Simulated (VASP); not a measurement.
# LaHg (Pm-3m) in VASP: single point with r2SCAN

Aim: the single point of LaHg with r2SCAN.

Everything below comes from runs of VASP 6.6.1. Logs are shortened: lines on timing, memory, paths and dates and some standing lists are left out, and cuts for length are marked.

## (1) The cell of the first run

It takes space group Pm-3m (No. 221, cubic). Conventional cell: a = 3.892 Å, b = 3.892 Å, c = 3.892 Å, α = 90.00°, β = 90.00°, γ = 90.00°. La (site symmetry m-3m) has 8 Hg at 3.37 Å as nearest neighbours. Hg (site symmetry m-3m) is surrounded by 8 La at 3.37 Å.

## (2) Single point, r2SCAN

POSCAR

```
LaHg
1.0
    3.8921752789      0.0000492912      0.0000667214
    0.0000492912      3.8921062530      0.0000381538
    0.0000667214      0.0000381538      3.8921338537
La Hg
1 1
Direct
    0.4990295012      0.5019799472      0.5058260876
   -0.0009921212      0.0019678828      0.0058096124
```

INCAR.step1

```
SYSTEM = LaHg
ALGO     = Normal         ! electronic algorithm
EDIFF    = 1E-4           ! SCF threshold, eV
ENCUT    = 520            ! plane-wave cutoff, eV
GGA      = PE             ! functional
ISMEAR   = -1             ! smearing method
LASPH    = .TRUE.         ! aspherical terms in the spheres
LCHARG   = .FALSE.        ! write CHGCAR
LREAL    = .FALSE.        ! projectors in reciprocal space
LWAVE    = .TRUE.         ! write WAVECAR
NBANDS   = 18             ! bands
NELM     = 100            ! most SCF steps
PREC     = Accurate       ! precision mode
SIGMA    = 0.05           ! smearing width, eV
```

INCAR.step2

```
SYSTEM = LaHg
ALGO     = Normal         ! electronic algorithm
EDIFF    = 1E-6           ! SCF threshold, eV
ENCUT    = 520            ! plane-wave cutoff, eV
ISIF     = 2              ! what is computed and relaxed
ISMEAR   = -1             ! smearing method
ISTART   = 1            
LASPH    = .TRUE.         ! aspherical terms in the spheres
LCHARG   = .TRUE.         ! write CHGCAR
LELF     = .TRUE.         ! ELF
LMIXTAU  = .TRUE.       
LREAL    = .FALSE.        ! projectors in reciprocal space
LVHAR    = .TRUE.       
LWAVE    = .FALSE.        ! write WAVECAR
METAGGA  = R2SCAN         ! meta-GGA
NBANDS   = 18             ! bands
NELM     = 100            ! most SCF steps
PREC     = Accurate       ! precision mode
SIGMA    = 0.05           ! smearing width, eV
```

KPOINTS

```
k-points
0
G
  6 6 6
  0 0 0
```

Potentials or basis: VASP PAW PBE potentials, release 64 (La, Hg).

Started as:

```console
$ cat potpaw_PBE.64/La/POTCAR potpaw_PBE.64/Hg/POTCAR > POTCAR
$ cp INCAR.step1 INCAR
$ mpirun -np 1 vasp_std > vasp.out
$ cp INCAR.step2 INCAR
$ mpirun -np 1 vasp_std > vasp.out
```

OUTCAR:

```text
SYSTEM = LaHg
   EDIFF = 1E-6
   ENCUT = 520
   ISIF = 2
   ISMEAR = -1
   ISTART = 1
   LASPH = .TRUE.
   LREAL = .FALSE.
   METAGGA = R2SCAN
   NELM = 100
   PREC = Accurate

 ion  position               nearest neighbor table
   1  0.499  0.502  0.506-   2 3.37   2 3.37   2 3.37   2 3.37   2 3.37   2 3.37   2 3.37   2 3.37

   2  0.999  0.002  0.006-   1 3.37   1 3.37   1 3.37   1 3.37   1 3.37   1 3.37   1 3.37   1 3.37

  LATTYP: Found a simple monoclinic cell.
 ALAT       =     5.5042434163
 B/A-ratio  =     0.7071101256
 C/A-ratio  =     1.5811392025
 COS(beta)  =    -0.9486797088

  Lattice vectors:

 A1 = (  -3.8921085575,  -0.0000111374,   3.8920671323)
 A2 = (   0.0000492912,   3.8921062530,   0.0000381538)
 A3 = (   3.8920418361,  -0.0000270164,  -7.7842009860)

Analysis of symmetry for initial positions (statically):
=====================================================================
 Subroutine PRICEL returns:
 Original cell was already a primitive cell.

 Routine SETGRP: Setting up the symmetry group for a
 simple monoclinic supercell.

 Subroutine GETGRP returns: Found  1 space group operations
 (whereof  1 operations were pure point group operations)
 out of a pool of  4 trial point group operations.

The static configuration has the point symmetry C_1 .

Analysis of symmetry for dynamics (positions and initial velocities):
=====================================================================
 Subroutine PRICEL returns:
 Original cell was already a primitive cell.

 Routine SETGRP: Setting up the symmetry group for a
 simple monoclinic supercell.

 Subroutine GETGRP returns: Found  1 space group operations
 (whereof  1 operations were pure point group operations)
 out of a pool of  4 trial point group operations.

The dynamic configuration has the point symmetry C_1 .

 Subroutine INISYM returns: Found  1 space group operations
 (whereof  1 operations are pure point group operations),
 and found     1 'primitive' translations

----------------------------------------------------------------------------------------

                                     Primitive cell

  volume of cell :      58.9610

  direct lattice vectors                    reciprocal lattice vectors
     3.892175279  0.000049291  0.000066721     0.256925737 -0.000003254 -0.000004404
     0.000049291  3.892106253  0.000038154    -0.000003254  0.256930293 -0.000002519
     0.000066721  0.000038154  3.892133854    -0.000004404 -0.000002519  0.256928471

  length of vectors
     3.892175280  3.892106253  3.892133854     0.256925737  0.256930293  0.256928471

  position of ions in fractional coordinates (direct lattice)
     0.499029501  0.501979947  0.505826088
     0.999007879  0.001967883  0.005809612

  ion indices of the primitive-cell ions
   primitive index   ion index
                 1           1
                 2           2

----------------------------------------------------------------------------------------

 KPOINTS: k-points

Automatic generation of k-mesh.
 Grid dimensions read from file:
 generate k-points for:    6    6    6

 Generating k-lattice:

  Cartesian coordinates                     Fractional coordinates (reciprocal lattice)
     0.042820956 -0.000000542 -0.000000734     0.166666667 -0.000000000  0.000000000
    -0.000000542  0.042821716 -0.000000420    -0.000000000  0.166666667 -0.000000000
    -0.000000734 -0.000000420  0.042821412     0.000000000  0.000000000  0.166666667

  Length of vectors
     0.042820956  0.042821716  0.042821412

  Shift w.r.t. Gamma in fractional coordinates (k-lattice)
     0.000000000  0.000000000  0.000000000

 Subroutine IBZKPT returns following result:
 ===========================================

 Found    112 irreducible k-points:

 Following reciprocal coordinates:
            Coordinates               Weight
  0.000000  0.000000  0.000000      1.000000
  0.166667  0.000000  0.000000      2.000000
  0.333333  0.000000  0.000000      2.000000
  0.500000  0.000000  0.000000      1.000000
  0.000000  0.166667  0.000000      2.000000
  0.166667  0.166667  0.000000      2.000000
[... 16 lines left out ...]
  0.166667  0.000000 -0.166667      2.000000
  0.333333  0.000000  0.166667      2.000000
 [... further k-points ...]
   k-points           NKPTS =    112   k-points in BZ     NKDIM =    112   number of bands    NBANDS=     18
   number of dos      NEDOS =    301   number of ions     NIONS =      2
   total plane-waves  NPLWV =  27000
   dimension x,y,z NGX =    30 NGY =   30 NGZ =   30
   dimension x,y,z NGXF=    60 NGYF=   60 NGZF=   60
   ions per type =               1   1
   NGX,Y,Z   is equivalent  to a cutoff of  12.81, 12.81, 12.81 a.u.
   NGXF,Y,Z  is equivalent  to a cutoff of  25.63, 25.63, 25.63 a.u.
 SYSTEM =  LaHg
   PREC   = accura    normal or accurate (medium, high low for compatibility)
   ISTART =      1    job   : 0-new  1-cont  2-samecut
   ICHARG =      0    charge: 1-file 2-atom 10-const
   ISPIN  =      1    spin polarized calculation?
   LNONCOLLINEAR =      F non collinear calculations
   LSORBIT =      F    spin-orbit coupling
   LASPH  =      T    aspherical Exc in radial PAW
   ENCUT  =  520.0 eV  38.22 Ry    6.18 a.u.   7.24  7.24  7.24*2*pi/ulx,y,z
   NELM   =    100;   NELMIN=  2; NELMDL=  0     # of ELM steps
   EDIFF  = 0.1E-05   stopping-criterion for ELM
   LREAL  =      F    real-space projection
   EDIFFG = 0.1E-04   stopping-criterion for IOM
   NSW    =      0    number of steps for IOM
   IBRION =     -1    ionic relax: 0-MD 1-quasi-New 2-CG
   NFREE  =      0    steps in history (QN), initial steepest desc. (CG)
   ISIF   =      2    stress and relaxation
   ISYM   =      2    0-nonsym 1-usesym 2-fastsym
   POTIM  = 0.5000    time-step for ionic-motion
   TEBEG  =    0.0;   TEEND  =   0.0 temperature during run
   PSTRESS=    0.0 pullay stress
   NELECT =      23.0000    total number of electrons
   NUPDOWN=      -1.0000    fix difference up-down
   EMIN   =  10.00;   EMAX   =-10.00  energy-range for DOS
   EFERMI =   0.00;   METHOD = LEGACY
   ISMEAR =    -1;   SIGMA  =   0.05  broadening in eV -4-tet -1-fermi 0-gaus
   EFERMI_NEDOS =   21; number of points for ismear=-14 and -15
   IALGO  =     38    algorithm
   IMIX   =      4    mixing-type and parameters
     AMIX     =   0.40;   BMIX     =  1.00
     AMIX_MAG =   1.60;   BMIX_MAG =  1.00
  volume/ion in A,a.u.               =      29.48       198.94
  Fermi-wavevector in a.u.,A,eV,Ry     =   1.196178  2.260449 19.467786  1.430842
  Thomas-Fermi vector in A             =   2.332125
   LORBIT       =      0    0 simple, 1 ext, 2 COOP (PROOUT), +10 PAW based schemes
   METAGGA = R2SCAN    functional components
   LHFCALC =     F    Hartree Fock is set to
   AEXX    =    0.0000 exact exchange contribution
   IVDW    =     0    specifies the selected vdW correction
   LEPSILON=     F    determine dielectric tensor
   LRPA    =     F    only Hartree local field effects (RPA)
 non-spin polarized calculation
  energy-cutoff  :      520.00
  volume of cell :       58.96
 maximum number of plane-waves:      1622
 NGX is ok and might be reduce to    30
   NGX = 15   NGY = 15   NGZ = 15

 number of electron      22.9999999 magnetization

 Free energy of the ion-electron system (eV)
  ---------------------------------------------------
  ext. energy  EPLUGINS =         0.00000000
  ---------------------------------------------------
  free energy    TOTEN  =       -80.28656349 eV

  energy without entropy =      -80.26509839  energy(sigma->0) =      -80.27583094

 E-fermi :   6.5786     XC(G=0): -10.8838

 val. band max:        6.5630789415   @ k =   0.0000   0.0000   0.0000
 cond. band min:       6.6211242491   @ k =   0.1667  -0.3333   0.1667
 fundamental gap:      0.0580453076
 Fermi energy:         6.5786448821

 k-point     1 :       0.0000    0.0000    0.0000
  band No.  band energies     occupation
      1     -27.9614      2.00000
      2     -10.9824      2.00000
      3     -10.9824      2.00000
      4     -10.9824      2.00000
      5      -1.4334      2.00000
      6      -1.4334      2.00000
[... 10 lines left out ...]
     17       8.2963      0.00000
     18       8.2964      0.00000

 k-point     2 :       0.1667    0.0000    0.0000
  band No.  band energies     occupation
      1     -27.9499      2.00000
      2     -11.1479      2.00000
      3     -10.9725      2.00000
      4     -10.9725      2.00000
      5      -1.4069      2.00000
      6      -1.3141      2.00000
[... 10 lines left out ...]
     17       8.3238      0.00000
     18       8.3238      0.00000

 k-point     3 :       0.3333    0.0000    0.0000
  band No.  band energies     occupation
      1     -27.9268      2.00000
      2     -11.4583      2.00000
      3     -10.9526      2.00000
      4     -10.9525      2.00000
      5      -1.3529      2.00000
      6      -1.0861      2.00000
[... 10 lines left out ...]
     17       8.3841      0.00000
     18       8.3841      0.00000

 k-point     4 :       0.5000    0.0000    0.0000
  band No.  band energies     occupation
      1     -27.9151      2.00000
      2     -11.6046      2.00000
      3     -10.9426      2.00000
      4     -10.9426      2.00000
      5      -1.3254      2.00000
      6      -1.0281      2.00000
[... 10 lines left out ...]
     17       8.4125      0.00000
     18       8.4127      0.00000

 k-point     5 :       0.0000    0.1667    0.0000
  band No.  band energies     occupation
      1     -27.9499      2.00000
      2     -11.1479      2.00000
      3     -10.9725      2.00000
      4     -10.9725      2.00000
      5      -1.4069      2.00000
      6      -1.3141      2.00000
[... 10 lines left out ...]
     17       8.3238      0.00000
     18       8.3238      0.00000

 k-point     6 :       0.1667    0.1667    0.0000
  band No.  band energies     occupation
      1     -27.9387      2.00000
      2     -11.1514      2.00000
      3     -11.1102      2.00000
      4     -10.9606      2.00000
      5      -1.3475      2.00000
      6      -1.2407      2.00000
[... 307 lines left out ...]
 k-point    21 :      -0.0000    0.0000    0.1667
  band No.  band energies     occupation
      1     -27.9499      2.00000
      2     -11.1479      2.00000
      3     -10.9725      2.00000
      4     -10.9725      2.00000
      5      -1.4069      2.00000
      6      -1.3141      2.00000
[... 10 lines left out ...]
     17       8.3238      0.00000
     18       8.3238      0.00000

 k-point    22 :       0.1667    0.0000    0.1667
  band No.  band energies     occupation
      1     -27.9387      2.00000
      2     -11.1514      2.00000
      3     -11.1102      2.00000
      4     -10.9606      2.00000
      5      -1.3475      2.00000
      6      -1.2407      2.00000
[... 10 lines left out ...]
     17       8.3489      0.00000
     18       8.3561      0.00000

 k-point    23 :       0.1667    0.0000   -0.1667
  band No.  band energies     occupation
      1     -27.9387      2.00000
      2     -11.1514      2.00000
      3     -11.1102      2.00000
      4     -10.9606      2.00000
      5      -1.3475      2.00000
      6      -1.2407      2.00000
[... 10 lines left out ...]
     17       8.3489      0.00000
     18       8.3559      0.00000

 k-point    24 :       0.3333    0.0000    0.1667
  band No.  band energies     occupation
      1     -27.9161      2.00000
      2     -11.4304      2.00000
      3     -11.0954      2.00000
      4     -10.9367      2.00000
      5      -1.3021      2.00000
      6      -1.1114      2.00000
[... 10 lines left out ...]
     17       8.4069      0.00000
     18       8.4117      0.00000

 [... further k-points ...]

------------------------ aborting loop because EDIFF is reached ----------------------------------------

  FORCE on cell =-STRESS in cart. coord.  units (eV):
  Direction    XX          YY          ZZ          XY          YZ          ZX
  --------------------------------------------------------------------------------------
  -------------------------------------------------------------------------------------
  Total       -0.0091992     -0.0090133     -0.0087813     -0.0001303     -0.0001753     -0.0002978
  in kB       -0.2499733     -0.2449233     -0.2386183     -0.0035408     -0.0047631     -0.0080909
  external PRESSURE =      -0.2445050 kB  Pullay stress =       0.0000000 kB

 VOLUME and BASIS-vectors are now :
 -----------------------------------------------------------------------------
  energy-cutoff  :      520.00
  volume of cell :       58.96
      direct lattice vectors                 reciprocal lattice vectors
     3.892175279  0.000049291  0.000066721     0.256925737 -0.000003254 -0.000004404
     0.000049291  3.892106253  0.000038154    -0.000003254  0.256930293 -0.000002519
     0.000066721  0.000038154  3.892133854    -0.000004404 -0.000002519  0.256928471

 POSITION                                       TOTAL-FORCE (eV/Angst)
 -----------------------------------------------------------------------------------
      1.94237      1.95380      1.96880        -0.000066     -0.000758     -0.000820
      3.88831      0.00771      0.02268         0.000066      0.000758      0.000820
 -----------------------------------------------------------------------------------
    total drift:                                0.000085     -0.001190     -0.001217

  FREE ENERGIE OF THE ION-ELECTRON SYSTEM (eV)
  ---------------------------------------------------
  free  energy   TOTEN  =       -80.2865634947 eV

  energy  without entropy=      -80.2650983880  energy(sigma->0) =      -80.27583094
```

Run time: 6.1 min. Hardware: 1 thread of Intel Xeon Platinum 8488C (Sapphire Rapids), shared host; peak memory 0.29 GiB.

What came out:

```yaml
Free_energy: -80.2866 eV
Pressure: 0.0 GPa
Band_gap_on_the_k_mesh: none (metal or under the smearing width)
```

Caveat: the PAW data sets were made with another functional, which shifts forces and pressure a little. The run has no spin-orbit coupling, so splittings on Hg, La are missing.
